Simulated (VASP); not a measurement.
# Ni3Pt (Pm-3m) in VASP: single point with PBEsol

Aim: the single point of Ni3Pt with PBEsol.

Program: VASP 6.6.1. These are calculated values, not measurements. Logs are shortened: lines on timing, memory, paths and dates and some standing lists are left out, and cuts for length are marked.

### Step 1. The cell of the first run

The structure is cubic, space group Pm-3m (No. 221). The conventional cell has a = 3.625 Å, b = 3.625 Å, c = 3.625 Å, α = 90.00°, β = 90.00°, γ = 90.00°. Within 3.4 Å of Ni (site symmetry 4/mmm) lie 8 Ni at 2.56 Å and 4 Pt at 2.56 Å. Within 3.4 Å of Pt (site symmetry m-3m) lie 12 Ni at 2.56 Å.

### Step 2. Single point, PBEsol, collinear spin, ferromagnetic start

Contents of INCAR:

```
  ALGO = Normal
  EDIFF = 1E-7
  ENCUT = 520
  GGA = PS
  ISIF = 2
  ISMEAR = 0
  ISPIN = 2
  LASPH = True
  LCHARG = True
  LELF = True
  LMAXMIX = 4
  LORBIT = 11
  LREAL = False
  LVHAR = True
  LWAVE = False
  MAGMOM = 2 2 2 1
  NBANDS = 32
  NELM = 150
  PREC = Accurate
  SIGMA = 0.05
```

Contents of KPOINTS:

```
k-points
0
Gamma
  10 10 10
```

Contents of POSCAR:

```
Ni3Pt
1.0
    3.6245667900      0.0000000000      0.0000000000
    0.0000000000      3.6245667900      0.0000000000
    0.0000000000      0.0000000000      3.6245667900
Ni Pt
3 1
Direct
    0.5000000000      0.0000000000      0.5000000000
    0.0000000000      0.5000000000      0.5000000000
    0.5000000000      0.5000000000      0.0000000000
    0.0000000000      0.0000000000      0.0000000000
```

Potentials or basis: VASP PAW PBE potentials, release 64 (Ni, Pt).

The run is started by

```console
cat potpaw_PBE.64/Ni/POTCAR potpaw_PBE.64/Pt/POTCAR > POTCAR
mpirun -np 1 vasp_std > vasp.out
```

OUTCAR:

```text
EDIFF = 1E-7
   ENCUT = 520
   GGA = PS
   ISIF = 2
   ISMEAR = 0
   ISPIN = 2
   LASPH = True
   LORBIT = 11
   LREAL = False
   NELM = 150
   PREC = Accurate

 ion  position               nearest neighbor table
   1  0.500  0.000  0.500-   2 2.56   3 2.56   4 2.56   3 2.56   4 2.56   2 2.56   3 2.56   3 2.56
                             2 2.56   4 2.56   4 2.56   2 2.56
   2  0.000  0.500  0.500-   1 2.56   3 2.56   4 2.56   3 2.56   4 2.56   1 2.56   4 2.56   4 2.56
                             1 2.56   3 2.56   3 2.56   1 2.56
   3  0.500  0.500  0.000-   1 2.56   2 2.56   4 2.56   1 2.56   2 2.56   1 2.56   4 2.56   1 2.56
                             2 2.56   4 2.56   2 2.56   4 2.56
   4  0.000  0.000  0.000-   1 2.56   2 2.56   3 2.56   1 2.56   2 2.56   2 2.56   3 2.56   2 2.56
                             1 2.56   3 2.56   1 2.56   3 2.56

  LATTYP: Found a simple cubic cell.
 ALAT       =     3.6245667900

  Lattice vectors:

 A1 = (   3.6245667900,   0.0000000000,   0.0000000000)
 A2 = (   0.0000000000,   3.6245667900,   0.0000000000)
 A3 = (   0.0000000000,   0.0000000000,   3.6245667900)

Analysis of symmetry for initial positions (statically):
=====================================================================
 Subroutine PRICEL returns:
 Original cell was already a primitive cell.

 Routine SETGRP: Setting up the symmetry group for a
 simple cubic supercell.

 Subroutine GETGRP returns: Found 48 space group operations
 (whereof 48 operations were pure point group operations)
 out of a pool of 48 trial point group operations.

The static configuration has the point symmetry O_h .

Analysis of symmetry for dynamics (positions and initial velocities):
=====================================================================
 Subroutine PRICEL returns:
 Original cell was already a primitive cell.

 Routine SETGRP: Setting up the symmetry group for a
 simple cubic supercell.

 Subroutine GETGRP returns: Found 48 space group operations
 (whereof 48 operations were pure point group operations)
 out of a pool of 48 trial point group operations.

The dynamic configuration has the point symmetry O_h .

Analysis of structural, dynamic, and magnetic symmetry:
=====================================================================
 Subroutine PRICEL returns:
 Original cell was already a primitive cell.

 Routine SETGRP: Setting up the symmetry group for a
 simple cubic supercell.

 Subroutine GETGRP returns: Found 48 space group operations
 (whereof 48 operations were pure point group operations)
 out of a pool of 48 trial point group operations.

The overall configuration has the point symmetry O_h .

 Subroutine INISYM returns: Found 48 space group operations
 (whereof 48 operations are pure point group operations),
 and found     1 'primitive' translations

----------------------------------------------------------------------------------------

                                     Primitive cell

  volume of cell :      47.6177

  direct lattice vectors                    reciprocal lattice vectors
     3.624566790  0.000000000  0.000000000     0.275895040  0.000000000  0.000000000
     0.000000000  3.624566790  0.000000000     0.000000000  0.275895040  0.000000000
     0.000000000  0.000000000  3.624566790     0.000000000  0.000000000  0.275895040

  length of vectors
     3.624566790  3.624566790  3.624566790     0.275895040  0.275895040  0.275895040

  position of ions in fractional coordinates (direct lattice)
     0.500000000  0.000000000  0.500000000
     0.000000000  0.500000000  0.500000000
     0.500000000  0.500000000  0.000000000
     0.000000000  0.000000000  0.000000000

  ion indices of the primitive-cell ions
   primitive index   ion index
                 1           1
                 2           2
                 3           3
                 4           4

----------------------------------------------------------------------------------------

 KPOINTS: k-points

Automatic generation of k-mesh.
 Grid dimensions read from file:
 generate k-points for:   10   10   10

 Generating k-lattice:

  Cartesian coordinates                     Fractional coordinates (reciprocal lattice)
     0.027589504  0.000000000  0.000000000     0.100000000  0.000000000  0.000000000
     0.000000000  0.027589504  0.000000000     0.000000000  0.100000000  0.000000000
     0.000000000  0.000000000  0.027589504     0.000000000  0.000000000  0.100000000

  Length of vectors
     0.027589504  0.027589504  0.027589504

  Shift w.r.t. Gamma in fractional coordinates (k-lattice)
     0.000000000  0.000000000  0.000000000

 Subroutine IBZKPT returns following result:
 ===========================================

 Found     56 irreducible k-points:

 Following reciprocal coordinates:
            Coordinates               Weight
  0.000000  0.000000  0.000000      1.000000
  0.100000  0.000000  0.000000      6.000000
  0.200000  0.000000  0.000000      6.000000
  0.300000  0.000000  0.000000      6.000000
  0.400000  0.000000  0.000000      6.000000
  0.500000  0.000000  0.000000      3.000000
[... 16 lines left out ...]
  0.200000  0.100000  0.100000     24.000000
  0.300000  0.100000  0.100000     24.000000
 [... further k-points ...]
   k-points           NKPTS =     56   k-points in BZ     NKDIM =     56   number of bands    NBANDS=     32
   number of dos      NEDOS =    301   number of ions     NIONS =      4
   total plane-waves  NPLWV =  21952
   dimension x,y,z NGX =    28 NGY =   28 NGZ =   28
   dimension x,y,z NGXF=    56 NGYF=   56 NGZF=   56
   ions per type =               3   1
   NGX,Y,Z   is equivalent  to a cutoff of  12.84, 12.84, 12.84 a.u.
   NGXF,Y,Z  is equivalent  to a cutoff of  25.69, 25.69, 25.69 a.u.
 SYSTEM =  unknown system
   PREC   = accura    normal or accurate (medium, high low for compatibility)
   ISTART =      0    job   : 0-new  1-cont  2-samecut
   ICHARG =      2    charge: 1-file 2-atom 10-const
   ISPIN  =      2    spin polarized calculation?
   LNONCOLLINEAR =      F non collinear calculations
   LSORBIT =      F    spin-orbit coupling
   LASPH  =      T    aspherical Exc in radial PAW
   ENCUT  =  520.0 eV  38.22 Ry    6.18 a.u.   6.74  6.74  6.74*2*pi/ulx,y,z
   NELM   =    150;   NELMIN=  2; NELMDL= -5     # of ELM steps
   EDIFF  = 0.1E-06   stopping-criterion for ELM
   LREAL  =      F    real-space projection
   EDIFFG = 0.1E-05   stopping-criterion for IOM
   NSW    =      0    number of steps for IOM
   IBRION =     -1    ionic relax: 0-MD 1-quasi-New 2-CG
   NFREE  =      0    steps in history (QN), initial steepest desc. (CG)
   ISIF   =      2    stress and relaxation
   ISYM   =      2    0-nonsym 1-usesym 2-fastsym
   POTIM  = 0.5000    time-step for ionic-motion
   TEBEG  =    0.0;   TEEND  =   0.0 temperature during run
   PSTRESS=    0.0 pullay stress
   NELECT =      40.0000    total number of electrons
   NUPDOWN=      -1.0000    fix difference up-down
   EMIN   =  10.00;   EMAX   =-10.00  energy-range for DOS
   EFERMI =   0.00;   METHOD = LEGACY
   ISMEAR =     0;   SIGMA  =   0.05  broadening in eV -4-tet -1-fermi 0-gaus
   EFERMI_NEDOS =   21; number of points for ismear=-14 and -15
   IALGO  =     38    algorithm
   IMIX   =      4    mixing-type and parameters
     AMIX     =   0.40;   BMIX     =  1.00
     AMIX_MAG =   1.60;   BMIX_MAG =  1.00
  volume/ion in A,a.u.               =      11.90        80.34
  Fermi-wavevector in a.u.,A,eV,Ry     =   1.544681  2.919023 32.464024  2.386038
  Thomas-Fermi vector in A             =   2.650167
   LORBIT       =     11    0 simple, 1 ext, 2 COOP (PROOUT), +10 PAW based schemes
   GGA     = PS    functional components
   LHFCALC =     F    Hartree Fock is set to
   AEXX    =    0.0000 exact exchange contribution
   IVDW    =     0    specifies the selected vdW correction
   LEPSILON=     F    determine dielectric tensor
   LRPA    =     F    only Hartree local field effects (RPA)
 spin polarized calculation
 Gauss-broadening in eV      SIGMA  =   0.05
  energy-cutoff  :      520.00
  volume of cell :       47.62
 maximum number of plane-waves:      1328
 NGX is ok and might be reduce to    28
   NGX = 13   NGY = 13   NGZ = 13

 number of electron      40.0000059 magnetization       2.4078444

 Free energy of the ion-electron system (eV)
  ---------------------------------------------------
  ext. energy  EPLUGINS =         0.00000000
  ---------------------------------------------------
  free energy    TOTEN  =       -25.62458688 eV

  energy without entropy =      -25.61420160  energy(sigma->0) =      -25.61939424

 E-fermi :   9.8399     XC(G=0): -13.4986

 val. band max:        9.8398445978   @ k =   0.4000   0.4000   0.4000
 cond. band min:       9.8403715997   @ k =   0.3000   0.3000   0.0000
 fundamental gap:      0.0005270019
 Fermi energy:         9.8398903668

 spin component 1

 k-point     1 :       0.0000    0.0000    0.0000
  band No.  band energies     occupation
      1       0.3164      1.00000
      2       3.8136      1.00000
      3       3.8136      1.00000
      4       4.7464      1.00000
      5       4.7464      1.00000
      6       4.7464      1.00000
[... 829 lines left out ...]
     31      23.3367      0.00000
     32      25.0295      0.00000

 [... further k-points ...]

 spin component 2

 k-point     1 :       0.0000    0.0000    0.0000
  band No.  band energies     occupation
      1       0.3338      1.00000
      2       4.0304      1.00000
      3       4.0304      1.00000
      4       5.1605      1.00000
      5       5.1605      1.00000
      6       5.1605      1.00000
[... 829 lines left out ...]
     31      23.4585      0.00000
     32      25.1609      0.00000

 [... further k-points ...]
[... 5 lines left out ...]
  --------------------------------------------------------------------------------------
  -------------------------------------------------------------------------------------
  Total       -1.3845113     -1.3845113     -1.3845113      0.0000000      0.0000000     -0.0000000
  in kB      -46.5842129    -46.5842129    -46.5842129      0.0000000      0.0000000     -0.0000000
  external PRESSURE =     -46.5842129 kB  Pullay stress =       0.0000000 kB

 VOLUME and BASIS-vectors are now :
 -----------------------------------------------------------------------------
  energy-cutoff  :      520.00
  volume of cell :       47.62
      direct lattice vectors                 reciprocal lattice vectors
     3.624566790  0.000000000  0.000000000     0.275895040  0.000000000  0.000000000
     0.000000000  3.624566790  0.000000000     0.000000000  0.275895040  0.000000000
     0.000000000  0.000000000  3.624566790     0.000000000  0.000000000  0.275895040

 POSITION                                       TOTAL-FORCE (eV/Angst)
 -----------------------------------------------------------------------------------
      1.81228      0.00000      1.81228         0.000000      0.000000      0.000000
      0.00000      1.81228      1.81228         0.000000      0.000000      0.000000
      1.81228      1.81228      0.00000         0.000000      0.000000      0.000000
      0.00000      0.00000      0.00000         0.000000      0.000000      0.000000
 -----------------------------------------------------------------------------------
    total drift:                                0.000000      0.000000      0.000000

  FREE ENERGIE OF THE ION-ELECTRON SYSTEM (eV)
  ---------------------------------------------------
  free  energy   TOTEN  =       -25.6245868802 eV

  energy  without entropy=      -25.6142015988  energy(sigma->0) =      -25.61939424

 total charge

# of ion       s       p       d       tot
------------------------------------------
    1        0.473   0.496   8.314   9.282
    2        0.473   0.496   8.314   9.282
    3        0.473   0.496   8.314   9.282
    4        0.740   0.672   8.059   9.471
--------------------------------------------------
tot          2.159   2.159  33.000  37.318

 magnetization (x)

# of ion       s       p       d       tot
------------------------------------------
    1       -0.004  -0.016   0.718   0.698
    2       -0.004  -0.016   0.718   0.698
    3       -0.004  -0.016   0.718   0.698
    4       -0.006  -0.028   0.371   0.337
--------------------------------------------------
tot         -0.018  -0.075   2.525   2.432
```

It took 3.9 min on 1 thread of Intel Xeon Platinum 8259CL at 2.50GHz (Skylake/Cascade Lake), shared host; peak memory 0.26 GiB.

Results:

```
Free energy                                           : -25.6246 eV
Pressure                                              : -4.7 GPa
Net moment                                            : 2.41 μB per cell
Site moments                                          : Ni +0.70; Pt +0.34 μB
Valence electrons inside the program's atomic spheres : Ni 9.28; Pt 9.47
```

Caveat: the cell stands under tension; the PAW data sets were made with another functional, which shifts forces and pressure a little; spin-orbit coupling is left out, which moves the levels of the heavy elements.
